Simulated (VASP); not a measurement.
# ZrO2: what each functional gives, and what it costs

Wanted: bands and gap of ZrO2 from one functional after another. The levels: LDA, PBE, r2SCAN, TB-mBJ, AM05, LAK, HSE06 and PBE + SOC. The start is a cell from a database of measured crystal structures.

Calculated with VASP 6.6.1; LDA; plane waves and PAW (Zr_sv, O), in the first sound run; inputs show where later runs differ.

### 1. Starting point

The structure is monoclinic, space group P2_1/c (No. 14). Conventional cell: a = 5.146 Å, b = 5.208 Å, c = 5.315 Å, α = 90.00°, β = 99.25°, γ = 90.00°. Nearest to Zr lie 7 O at 2.05 to 2.27 Å. Nearest to O lie 3 Zr at 2.05 to 2.16 Å. O has 4 Zr at 2.15 to 2.27 Å nearest. Farther neighbours and most contacts between anions are not listed.

Coordinates:

```cif
data_structure
_symmetry_space_group_name_H-M 'P2_1/c'
_symmetry_Int_Tables_number 14
_cell_length_a 5.1462
_cell_length_b 5.2082
_cell_length_c 5.3155
_cell_angle_alpha 90.000
_cell_angle_beta 99.249
_cell_angle_gamma 90.000
_cell_volume 140.62
loop_
_atom_site_label
_atom_site_type_symbol
_atom_site_symmetry_multiplicity
_atom_site_Wyckoff_symbol
_atom_site_fract_x
_atom_site_fract_y
_atom_site_fract_z
_atom_site_occupancy
Zr1 Zr 4 e 0.27540 0.03950 0.20830 1
O1 O 4 e 0.07000 0.33170 0.34470 1
O2 O 4 e 0.44960 0.75690 0.47920 1
```

### 2. Bands with LDA, k 3×3×3

The mesh alone shows little of the dispersion and can miss band extrema, so KPOINTS_OPT adds a path through the symmetry points after the self-consistent cycle. LDA, the lowest rung, knows the local density alone.

Contents of INCAR:

```
SYSTEM = ZrO2
PREC = Accurate
ENCUT = 520
EDIFF = 1E-06
NELM = 100
ISMEAR = 0
SIGMA = 0.02
LREAL = .FALSE.
ALGO = Normal
GGA = CA
NBANDS = 76
LASPH = .TRUE.
LORBIT = 11
LWAVE = .FALSE.
LCHARG = .FALSE.
KPAR = 2
NCORE = 4
```

Contents of POSCAR:

```
ZrO2
1.0
    5.1462000000      0.0000000000      0.0000000000
    0.0000000000      5.2082000000      0.0000000000
   -0.8543355407      0.0000000000      5.2463940982
Zr O
4 8
Direct
    0.2754000000      0.0395000000      0.2083000000
    0.7246000000      0.5395000000      0.2917000000
    0.7246000000      0.9605000000      0.7917000000
    0.2754000000      0.4605000000      0.7083000000
    0.0700000000      0.3317000000      0.3447000000
    0.9300000000      0.8317000000      0.1553000000
    0.9300000000      0.6683000000      0.6553000000
    0.0700000000      0.1683000000      0.8447000000
    0.4496000000      0.7569000000      0.4792000000
    0.5504000000      0.2569000000      0.0208000000
    0.5504000000      0.2431000000      0.5208000000
    0.4496000000      0.7431000000      0.9792000000
```

Contents of KPOINTS:

```
Automatic mesh
0
Gamma
3 3 3
0 0 0
```

Contents of KPOINTS_OPT:

```
Line mode
12
Line-mode
Reciprocal
  0.00000000   0.00000000   0.00000000 GAMMA
  0.00000000   0.00000000   0.50000000 Y

  0.00000000   0.00000000   0.50000000 Y
 -0.43339257   0.00000000   0.57194875 H

 -0.43339257   0.00000000   0.57194875 H
 -0.50000000   0.00000000   0.50000000 C

 -0.50000000   0.00000000   0.50000000 C
 -0.50000000   0.50000000   0.50000000 E

 -0.50000000   0.50000000   0.50000000 E
 -0.56660743   0.50000000   0.42805125 M1

 -0.56660743   0.50000000   0.42805125 M1
 -0.50000000   0.50000000   0.00000000 A

 -0.50000000   0.50000000   0.00000000 A
 -0.50000000   0.00000000   0.00000000 X

 -0.50000000   0.00000000   0.00000000 X
 -0.56660743   0.00000000   0.42805125 H1

 -0.43339257   0.50000000   0.57194875 M
  0.00000000   0.50000000   0.50000000 D

  0.00000000   0.50000000   0.50000000 D
  0.00000000   0.50000000   0.00000000 Z

  0.00000000   0.00000000   0.50000000 Y
  0.00000000   0.50000000   0.50000000 D
```

PAW data sets: Zr_sv and O (PBE family, release 64).

Started as:

```bash
> mpirun -np 8 vasp_std
```

Planned after this: bands with PBE, k 3×3×3; bands with r2SCAN, k 3×3×3; bands with TB-mBJ, k 3×3×3; bands with AM05, k 3×3×3; bands with LAK, k 3×3×3; starting orbitals for the hybrid; bands with HSE06, k 3×3×3; bands with PBE + SOC; the ladder as a table.

What does the calculation give for the gap, LDA; and gap, TB-mBJ?

For ZrO2, without spin-orbit coupling, the functional decides between a gap of 3.58 eV (LDA) and 4.67 eV (TB-mBJ), while across these levels the cost spans a factor of 3.2. Spin-orbit coupling changes the PBE gap by -0.00 eV (the two runs use different meshes). All levels use one geometry, and one mesh but for spin-orbit runs, kept coarse to afford the hybrids, so no gap here is fully converged.

- gap, LDA: 3.58 eV
- gap, PBE: 3.70 eV
- gap, r2SCAN: 4.19 eV
- gap, TB-mBJ: 4.67 eV
- gap, AM05: 3.65 eV
- gap, LAK: 4.32 eV
- gap, PBE + SOC: 3.70 eV

Costs come from a shared host. Not obtained: HSE06, because the run hit its time limit. These are single-particle gaps of a static lattice, without excitons or temperature.

Wall times in the study that this comes from, which may hold more runs than are used here (VASP, ZrO2, 12 atoms, cutoff 520 eV), all on 8 MPI ranks of AMD EPYC 9R14 (Zen 4), shared host:

| run | level | k-mesh | wall time |
| --- | --- | --- | --- |
| SCF and bands | LDA | 3×3×3 | 99 s |
| SCF and bands | PBE | 3×3×3 | 1.7 min |
| SCF and bands | r2SCAN | 3×3×3 | 4.7 min |
| SCF and bands | TB-mBJ | 3×3×3 | 2.9 min |
| SCF and bands | AM05 | 3×3×3 | 1.9 min |
| SCF and bands | – | 3×3×3 | 5.3 min |
| SCF | PBE | 3×3×3 | 14 s |
| SCF and bands (stopped at its time limit) | HSE06 | 3×3×3 | 1.5 h |
| SCF and bands | PBE, spin-orbit | 4×4×4 | 11 min |

[Lines on the potential files, build, host, timing and source positions are cut from VASP's logs without a mark.]

[Logs are printed without paths, hosts, clocks, repeated set-up lines and the standing remarks that a program may print on its own settings, such as how far it seeks lower states.]

[Hosts, paths, dates, database ids (printed as entryN), source tags and the programs' standing remarks are cut or masked in the printed files.]

[A measured line is paired with the nearest computed mode of its activity, which favours agreement.]

[In band tables of VASP the shares of atoms and orbitals are scaled to a sum of 1 inside the atoms' spheres.]
